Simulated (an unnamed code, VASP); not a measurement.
# ZnGa47O72: VASP beside the unnamed code

Wanted: the spread between two codes on one cell, functional and k mesh. The cell is taken from a series of runs on this material, whose earlier steps may have relaxed, scaled, displaced or heated it; both programs get it as it stands.

Calculated with the unnamed code; plane waves, with VASP 6.6.1 beside it; PBE0 form with 23.3 % exact exchange.

### Step 1. Starting point

The cell holds 120 atoms: 47 Ga, 72 O and 1 Zn. Its edges and angles: a = 12.456 Å, b = 9.250 Å, c = 11.754 Å, α = 90.0°, β = 103.7°, γ = 90.0°. It derives from Ga2O3 (Ga2O3 (C2/m)). Nearest the centre at fractional (0.504, 0.667, 0.372): O97 at 0.23 Å, Ga39 at 1.95 Å, Ga24 at 1.95 Å, Zn120 at 2.08 Å, O98 at 2.58 Å, O106 at 2.91 Å, O82 at 2.91 Å, O117 at 2.94 Å. The cell carries charge −1.

### Step 2. The unnamed code: single point, PBE0 form with 23.3 % exact exchange

The unnamed code runs on its PAW soft_1 files.

With cell and atoms fixed, the geometry can't cause a difference; cores, projectors, grids and the points listed under the comparison can.

input.yaml

```yaml
crystal:
  checkpoint: "../q0_M1_trap.hrelax_smeared.run"
  host: checkpoint
total_charge: -1
basis:
  ecutwfc: 420
  xc_grid: 2
hamiltonian:
  xc: { preset: pbe0, exx: 0.233 }
  pseudopotentials: { kind: paw, paw: { folder: soft_1 } }
kpoints:
  mp_grid: { grid: [1, 1, 1] }
scf:
  occupations: { method: fermi_dirac, width: 0.01 }
  max_iter: 100
output:
  forces: true
  charged_corrections:
    epsilon: [4.21, 4.32, 4.34]
    static_epsilon: [[11.66, 0.0, -0.38], [0.0, 12.04, 0.0], [-0.38, 0.0, 13.67]]
    defect_position: [0.504, 0.666667, 0.371655]
  eigenvalues: true
  eigenstates: { localisation: true }
checkpoint:
  write: "../q0_M1_trap.hyb.at_qm1.run"
  compress: false
  write_wavefunctions: false
  write_every: 100000
```

Command:

```bash
$ dft run input.yaml --threads 32 --pin off --max-ram 131891MiB --backend cuda --events-out ev --progress --plain --runs-dir out
```

Numbers of over 12 decimals in the logs are rounded to 6 here.

The program printed:

```text
crystal.checkpoint: the structure is that of <dir>, a `relax` run, at its step 9: its result, under {"exchange":"pbe","correlation":"pbe","exx":{"coeff":0.233,"omega":null}} at a charge of 0 e; 120 atoms read, 0 with a starting moment; this deck's charge is -1 e; the starting moments of 1 of its atoms are not taken as saved; no density is read with it (checkpoint.read); crystal.structure_sha256 for this input is
Engine: dft, aarch64-unknown-linux-gnu
Pseudopotentials: kind: paw
Pseudopotential: Ga, paw, valence charge 13, recommended cutoff 420 eV (normal), soft_1/Ga.paw
Pseudopotential: O, paw, valence charge 6, recommended cutoff 420 eV (normal), soft_1/O.paw
Pseudopotential: Zn, paw, valence charge 12, recommended cutoff 420 eV (normal), soft_1/Zn.paw
Functional definition: unnamed
  parameter a_1 = 0.233
  exchange = (1 - a_1)*pbe_x + a_1*exact_x
  correlation = pbe_c
[...]
Crystal: 120 atoms, lattice volume = 1315.757 Å³
Basis set: ecut = 420 eV, 25765 PW (Γ), exchange–correlation on 180×128×160 points (8 copies of the dense FFT grid, shifted against one another)
Bands: 648, of which v1, the nominal top of the filled ones, is band 528 counted from 1 (527 counted from 0)
Symmetry: 1 space group operations
Space group: P1 (ITA 1), of the structure as read, at distance tolerance 1.1e-4 Å
k-points: 1
Non-local potential: Ga, projectors of the file, l = 0: 2, l = 1: 2, l = 2: 3, l = 3: 1
Non-local potential: O, projectors of the file, l = 0: 2, l = 1: 2, l = 2: 1
Non-local potential: Zn, projectors of the file, l = 0: 2, l = 1: 2, l = 2: 3, l = 3: 1
PAW form: soft (Blöchl's): semilocal exchange-correlation on the pseudo side does not see the compensation charge
PAW frozen core: Ga, regenerated for the run's functional, and the local potential with it (the file was generated under x = pbe(κ = 0.804, μ = 0.219515), c = pbe(β = 0.066725))
PAW frozen core: O, regenerated for the run's functional, and the local potential with it (the file was generated under x = pbe(κ = 0.804, μ = 0.219515), c = pbe(β = 0.066725))
PAW frozen core: Zn, regenerated for the run's functional, and the local potential with it (the file was generated under x = pbe(κ = 0.804, μ = 0.219515), c = pbe(β = 0.066725))
PAW one-centre angular grid: Ga, 590 points (default); XC on 64 Gauss nodes
PAW one-centre angular grid: O, 110 points (default); XC on 64 Gauss nodes
PAW one-centre angular grid: Zn, 590 points (default); XC on 64 Gauss nodes
Initial density: superposition of atomic densities (chi_scale 0.1, normalization cell, long waves kept (reshape's long-wave potential 0.11 eV rms))
Initial wavefunctions: pseudopotential atomic-orbital guess
[...]
Functional: x = pbe(κ = 0.804, μ = 0.219515), c = pbe(β = 0.066725), warm-up for x = 0.767 pbe(κ = 0.804, μ = 0.219515) + 0.233 exact, c = pbe(β = 0.066725)
SCF iter   1: F=—  HF=-222030.132357 eV  |Δ(HF+E_count)|=         —  Δρ=1.18e-1  dr2=8.88e1  Hψ=1821
preconditioner: auto → none  [insulator: Δε(μ)=1.508 eV  Ē_g=18.435 eV  σ=0.010 eV  W_gap=1.00  n_scr=398 (ndim 8)  ℏωp=33.3 eV  f_vac=0.000  D(μ)=0.00/eV (n_scr^D=0)]
SCF iter   2: F=—  HF=-222007.797209 eV  |Δ(HF+E_count)|=    2.23e1  Δρ=3.76e-2  dr2=9.05e0  Hψ=1758
[...]
SCF iter   8: F=-222004.816128 eV  HF=-222004.816130 eV  |Δ(HF+E_count)|=   1.70e-5  Δρ=2.91e-5  dr2=6.42e-6  Hψ=1714
SCF 1 stopped early in 8 iterations: F = -222004.816128 eV  dr2 = 6.42e-6
  greatest PAW one-centre occupation: 0.998 electrons in one spin orbital (limit 2), on the Ga atom at site 42 (counted from 0), in its partial waves of l = 2
[...]
Exchange kernel: α = 0.2330, full range, Wigner–Seitz truncation, v(0) = 4094.8441 eV·Å³, q-mesh 1×1×1, nearest image of the exchange supercell L = 9.25 Å, pair-density grid 60×45×54, without the augmentation charges, whose exchange is taken in its separable form (sized by the pseudopotential files, 81×64×80 at the most), smooth part of the exact exchange by density-matrix convolution of real orbitals (pair densities
Frozen-core exchange: fock
SCF iter   1: F=—  HF=-222025.429477 eV  |Δ(HF+E_count)|=         —  Δρ=1.61e-2  dr2=1.50e0  Hψ=5988  reapply=2
preconditioner: auto → none  [insulator: Δε(μ)=2.823 eV  Ē_g=21.071 eV  σ=0.010 eV  W_gap=1.00  n_scr=398 (ndim 8)  ℏωp=33.3 eV  f_vac=0.026  D(μ)=0.00/eV (n_scr^D=0)]
SCF iter   2: F=—  HF=-222024.851900 eV  |Δ(HF+E_count)|=   5.78e-1  Δρ=3.34e-3  dr2=1.34e-1  Hψ=3785  reapply=1
[...]
SCF iter   6: F=-222025.429255 eV  HF=-222025.429264 eV  |Δ(HF+E_count)|=   2.19e-4  Δρ=6.51e-5  dr2=1.32e-4  Hψ=2082
SCF 2 stopped early in 6 iterations: F = -222025.429255 eV  dr2 = 1.32e-4
  Residual-converged pass: ⟨swp⟩=3.0  Hψ=1565  notcnv=0  max |occ|·‖R‖ = 5.9e-6 eV (tolerance 6.7e-6 eV)  dr2=1.31e-4  dr2_onsite=2.31e-5  max |Δocc| = 0.0e0
  greatest PAW one-centre occupation: 0.997 electrons in one spin orbital (limit 2), on the Ga atom at site 42 (counted from 0), in its partial waves of l = 2
hybrid outer 1: dexx = +6.099e-1 eV, tail = 1.86e-3 eV
[...]
Exchange kernel: α = 0.2330, full range, Wigner–Seitz truncation, v(0) = 4094.8441 eV·Å³, q-mesh 1×1×1, nearest image of the exchange supercell L = 9.25 Å, pair-density grid 60×45×54, without the augmentation charges, whose exchange is taken in its separable form (sized by the pseudopotential files, 81×64×80 at the most), smooth part of the exact exchange by density-matrix convolution of real orbitals (pair densities
Frozen-core exchange: fock
SCF iter   1: F=—  HF=-222025.416609 eV  |Δ(HF+E_count)|=         —  Δρ=1.21e-4  dr2=1.97e-4  Hψ=2267  reapply=1
[...]
SCF iter   7: F=-222025.416636 eV  HF=-222025.416636 eV  |Δ(HF+E_count)|=   1.34e-8  Δρ=3.30e-7  dr2=3.32e-9  Hψ=1284
SCF 3 converged in 7 iterations: F = -222025.416636 eV  dr2 = 3.32e-9
  Residual-converged pass: ⟨swp⟩=3.0  Hψ=1193  notcnv=0  max |occ|·‖R‖ = 1.9e-6 eV (tolerance 2.0e-6 eV)  dr2=3.29e-9  dr2_onsite=5.51e-10  max |Δocc| = 0.0e0
hybrid outer 2: dexx = +3.217e-5 eV, tail = 1.13e-6 eV, Δε = 4.04e-3 eV (about 1.27e-4 eV left of the loop's levels), ΔF = 9.49e-3 eV/Å (tail 1.42e-3)
[...]
Frozen-core exchange: fock
SCF iter   1: F=—  HF=-222025.416626 eV  |Δ(HF+E_count)|=         —  Δρ=2.10e-6  dr2=6.51e-8  Hψ=2586  reapply=1
[...]
SCF iter   2: F=—  HF=-222025.416626 eV  |Δ(HF+E_count)|=   1.57e-8  Δρ=5.98e-7  dr2=9.35e-9 sched 5.33e-12)  Hψ=1705
SCF iter   3: F=-222025.416626 eV  HF=-222025.416626 eV  |Δ(HF+E_count)|=   6.14e-8  Δρ=4.59e-7  dr2=2.75e-9 sched 1.00e-12)  Hψ=1415
SCF 4 converged in 3 iterations: F = -222025.416626 eV  dr2 = 2.75e-9
[...]
hybrid outer 3: dexx = +5.158e-8 eV, tail = 7.91e-9 eV, Δε = 6.28e-5 eV (about 5.60e-6 eV left of the loop's levels), ΔF = 8.21e-5 eV/Å (tail 6.83e-5)
hybrid SCF converged: 3 outer / 16 inner (+8 warm-up), last move |dexx| = 5.16e-8 eV, tail = 7.91e-9 eV
Stability not checked: this state was not tested for a lower state beside it, because the functional holds exact exchange (a hybrid, or Hartree-Fock), whose exchange loop this test does not read (fock_operator; see scf.lower_state_search)
Free energy (F): -222025.416626 eV
Frozen-core exchange: fock
Harris-Foulkes:  -222025.416626 eV  (|F-HF|=1.78e-9)
Internal energy: -222025.416626 eV  (E = F + TS)
E sigma→0 (E₀):  -222025.416626 eV
Fermi energy:    8.971333 eV
--- Per-component energies (eV) ---
  E_band       = -4421.749446
  E_kinetic    = 17583.364315
  E_local      = -87199.177253  (includes V_loc(G=0)·N_el)
  E_nonlocal   = 511.392779
  E_hartree    = 50214.273033
  E_xc         = -6388.654316
  E_vxc        = -7214.172875  (∫ρ·V_xc dr)
  E_exx        = -3882.205492  (= α·E_x^exact, valence–valence)
  E_paw        = -105690.570035  (= ΣΔE_a)
  E_vpaw       = -20767.338108  (= ΣTr[D̂ρ^β])
  E_aug_tail   = 0.045675  (compensation charges beyond the density's cutoff)
  E_ewald      = -87175.499618
  E_core_change = 1.614231  (= ΣΔE_core)
  E_smearing   = -0.000000  (= −TS)
  E_closure    = 0.000057  (closes the sum)
  E_deformation_potential = -16.364664  (in the stress; not in F)
  Σ components = -222025.416626   (vs F -222025.416626, Δ=0.00e0)
--- Forces (eV/Å), atoms counted from 1 ---
  atom   1  Ga     0.35869780    -0.36429126     0.03421242
  atom   2  Ga    -0.18215261     0.00209216    -0.07523839
  atom   3  Ga     0.16536617    -0.00449867     0.10631228
  atom   4  Ga    -0.25693085    -0.35481599     0.15306830
  atom   5  Ga     0.21213782    -0.00025175     0.18049511
  atom   6  Ga    -0.11128379    -0.02135926     0.07409768
  [... 114 more lines of this table ...]
  max |Σ_I F_I| component: 2.56e-5 eV/Å
--- Charged-cell corrections in eV (Makov–Payne, q = -1.000 e, ε = [4.210, 4.320, 4.340] of the electrons, [[11.660, 0.000, -0.380], [0.000, 12.040, 0.000], [-0.380, 0.000, 13.670]] with the ions) ---
  F (periodic)     = -222025.416626  (uncorrected; the corrections below are reported, never added to it)
  E_corr1          = +0.425530  (monopole, q²α_M/2ε̄L, of the cell on which ε is isotropic)
  F Makov-Payne    = n/a  (the rows are of the electrons' constant alone; dft place-levels tells what screens the charge)
  no potential alignment in this run, which stands beside a crystal: run the host's input off dft write-host-input, and read the two finished runs by dft place-levels (neither reads a slab, a wire or a sheet, whose cell leaves a vacuum)
--- Band table (eV) ---
  k-point 0: bands = ["-14.2092", "-13.9164", "-13.8813", "-13.7457", "-13.6782", "-13.5992", "-13.5932", "-13.5077", "-13.4228", "-13.4117", "-13.3623", "-13.3521", "-13.3447", "-13.3180", "-13.2819"
```

The job ended after 13 s (1 × NVIDIA GB200 with 32 threads of Arm Neoverse V2, shared host; peak memory 2.8 GiB).

### Step 3. VASP: single point, PBE0 form with 23.3 % exact exchange

The same cell, functional, mesh and smearing now go to VASP, with its own data sets.

Lines of VASP's logs that name or quote its potential files are left out.

The run reads the wave functions of an earlier VASP run, which isn't shown here.

INCAR

```
SYSTEM = ZnGa47O72
PREC = Accurate
ENCUT = 520
EDIFF = 1E-06
NELM = 100
ISMEAR = -1
SIGMA = 0.01
LREAL = Auto
ALGO = Normal
LHFCALC = .TRUE.
AEXX = 0.233
GGA = PE
LASPH = .TRUE.
NELECT = 1056
NBANDS = 612
PRECFOCK = Fast
LORBIT = 11
LWAVE = .FALSE.
LCHARG = .FALSE.
ISIF = 2
```

POSCAR

```
ZnGa47O72
1.0
   12.4559539913      0.0000000000      0.0134573190
    0.0000000000      9.2496623056      0.0000000000
   -2.7954349481      0.0000000000     11.4171539369
Ga O Zn
47 72 1
Direct
    0.3412100000      0.9990900000      0.3422400000
    0.8420500000      0.1666800000      0.3426100000
[... 1 atom line left out ...]
    0.6589800000      0.0010400000      0.1565700000
[... 3 atom lines left out ...]
    0.5896400000      0.1666400000      0.3967200000
[... 3 atom lines left out ...]
    0.6581600000      0.0006400000      0.6576400000
[... 4 atom lines left out ...]
    0.3411900000      0.3341800000      0.3422300000
    0.8443400000      0.4991500000      0.3426900000
    0.1576100000      0.5006300000      0.1572600000
    0.6589800000      0.3328100000      0.1565700000
    0.4083800000      0.4962000000      0.1060300000
[... 2 atom lines left out ...]
    0.5956400000      0.4937100000      0.3964200000
[... 3 atom lines left out ...]
    0.6581600000      0.3325900000      0.6575700000
    0.4111800000      0.4978700000      0.6034300000
[... 3 atom lines left out ...]
    0.8443200000      0.8342600000      0.3427400000
    0.1576300000      0.8332700000      0.1573300000
    0.6634300000      0.6669000000      0.1592400000
    0.4084200000      0.8376200000      0.1059700000
[... 2 atom lines left out ...]
    0.5956500000      0.8395700000      0.3964500000
[... 3 atom lines left out ...]
    0.6578800000      0.6666300000      0.6586500000
    0.4111500000      0.8353100000      0.6034000000
[... 4 atom lines left out ...]
    0.5065400000      0.9997300000      0.3696300000
    0.4972300000      0.0006700000      0.1295800000
[... 11 atom lines left out ...]
    0.4976200000      0.0009000000      0.6321400000
[... 10 atom lines left out ...]
    0.5065400000      0.3335500000      0.3696700000
    0.4972200000      0.3331400000      0.1296100000
[... 1 atom line left out ...]
    0.3214000000      0.4893000000      0.2132100000
[... 2 atom lines left out ...]
    0.6782200000      0.4995500000      0.2831600000
[... 1 atom line left out ...]
    0.6562500000      0.5023700000      0.0551400000
    0.3411900000      0.4910100000      0.4488600000
[... 3 atom lines left out ...]
    0.4976300000      0.3322900000      0.6321600000
[... 4 atom lines left out ...]
    0.6744300000      0.5009600000      0.7834100000
[... 1 atom line left out ...]
    0.6579400000      0.5012600000      0.5539300000
[... 3 atom lines left out ...]
    0.5111200000      0.6666600000      0.3550800000
    0.4958600000      0.6668900000      0.1501300000
[... 1 atom line left out ...]
    0.3214300000      0.8444100000      0.2131300000
    0.8272800000      0.6668300000      0.2155700000
    0.1644400000      0.6667500000      0.2770700000
    0.6782500000      0.8339000000      0.2831900000
    0.1594500000      0.6669400000      0.0530500000
    0.6562500000      0.8314600000      0.0551700000
    0.3412300000      0.8422000000      0.4488300000
    0.8413700000      0.6666800000      0.4446600000
[... 2 atom lines left out ...]
    0.4952400000      0.6666200000      0.6258900000
[... 2 atom lines left out ...]
    0.8246700000      0.6666800000      0.7150500000
[... 3 atom lines left out ...]
    0.6579700000      0.8319800000      0.5539500000
[... 2 atom lines left out ...]
    0.3328600000      0.6665700000      0.3466300000
```

KPOINTS

```
Automatic mesh
0
Gamma
1 1 1
0 0 0
```

PAW data sets: Ga_d, O and Zn (PBE family, release 64).

Command:

```bash
$ export OMP_NUM_THREADS=3
$ mpirun -np 1 vasp_gam
```

The program printed:

```text
[banner, memory and clock lines left out]
running    1 mpi-ranks, on    1 nodes
[...]
Offloading initialized ...    1 GPUs detected
[...]
LDA part: xc-table for (Slater+PW92), standard interpolation
 found WAVECAR, reading the header
 POSCAR, INCAR and KPOINTS ok, starting setup
[...]
reading WAVECAR
 the WAVECAR file was read successfully
 initial charge from wavefunction
 entering main loop
       N       E                     dE             d eps       ncg     rms          rms(c)
DAV:   1    -0.929145441853E+03   -0.92915E+03   -0.24923E+01  1664   0.264E+01    0.383E+00
DAV:   2    -0.929739001690E+03   -0.59356E+00   -0.68985E+00  1536   0.784E+00    0.252E+00
DAV:   3    -0.929756204904E+03   -0.17203E-01   -0.12139E+00  1560   0.295E+00    0.178E+00
DAV:   4    -0.929730106396E+03    0.26099E-01   -0.13828E-01  1448   0.171E+00    0.109E+00
[...]
DAV:  13    -0.929717950762E+03    0.24269E-05   -0.14761E-05  1432   0.197E-02    0.893E-03
DAV:  14    -0.929717949759E+03    0.10029E-05   -0.80325E-06  1160   0.124E-02    0.560E-03
DAV:  15    -0.929717949138E+03    0.62102E-06   -0.33142E-06  1056   0.952E-03
   1 F= -.92971795E+03 E0= -.92971795E+03  d E =-.154281E-14
```

Parts of OUTCAR (step 3):

```text
  FREE ENERGIE OF THE ION-ELECTRON SYSTEM (eV)
  ---------------------------------------------------
  free  energy   TOTEN  =      -929.7179491376 eV

  energy  without entropy=     -929.7179491376  energy(sigma->0) =     -929.71794914
```

The k-mesh is coarse for unscreened exact exchange, which converges slowly with it.

### Step 4. Differences

Known differences besides the potentials themselves: exact exchange at q = 0 is treated differently, which shows on coarse meshes; VASP keeps PBE cores, the unnamed code makes them for the functional; the cutoff is 420 eV in the unnamed code and 520 eV in VASP (PREC = Accurate, projectors in real space); VASP takes a coarser grid for exact exchange (PRECFOCK = Fast). Total energies have different zeros and are not compared.

Both answers:

```csv
quantity,unnamed code,VASP,difference
gap on the k mesh (eV),2.724,2.735,-0.011
```

Forces on 10 of the 120 atoms, those with the largest forces and the largest differences (eV/Å; atoms numbered as in POSCAR):

```
 atom         unnamed x, y, z            VASP x, y, z
 Ga21     0.832, 1.376, 0.585     0.821, 1.377, 0.588
 Ga24   -1.368, 2.353, -0.564   -1.365, 2.351, -0.559
 Ga35   -1.573, -0.002, 0.187   -1.587, -0.004, 0.178
 Ga36    0.827, -1.378, 0.584    0.817, -1.378, 0.591
 Ga39  -1.368, -2.350, -0.567  -1.366, -2.347, -0.560
  O82   -0.365, -0.338, 0.214   -0.385, -0.357, 0.247
  O97    0.555, -0.004, 2.306    0.538, -0.005, 2.290
  O98    0.032, 0.002, -2.437    0.054, 0.007, -2.430
 O106    -0.367, 0.337, 0.211    -0.389, 0.358, 0.247
Zn120     1.485, 0.006, 0.095     1.521, 0.005, 0.080
```

The forces differ by 10 meV/Å r.m.s., which is 2.7 % of the r.m.s. force of 0.373 eV/Å (both taken over all components). A gap on the mesh is an upper bound, since the band edges may lie between its points. The cell carries a charge of -1 e against a uniform background, so its pressure also hangs on how the neutralising background is counted, and in a defect's cell a gap may be the spacing between its levels.

### Step 5. Outcome

```
r.m.s. force difference (single point, PBE0 form with 23.3 % exact exchange) : 2.7 % of the r.m.s. force
```

The r.m.s. force difference is 2.7 % of the r.m.s. force (single point, PBE0 form with 23.3 % exact exchange), within the 3 % picked in this series as the mark of a large difference. Such differences can come from data sets, numerical settings and the points named under the comparisons, not from the functional's error against experiment.

[Lines on the potential files, build, host, timing and source positions are cut from VASP's logs without a mark.]

[Logs are printed without paths, hosts, clocks, repeated set-up lines and the standing remarks that a program may print on its own settings, such as how far it seeks lower states.]

[Hosts, paths, dates, database ids (printed as entryN), source tags and the programs' standing remarks are cut or masked in the printed files.]

[VASP runs that did not converge can be left out without a line of their own.]
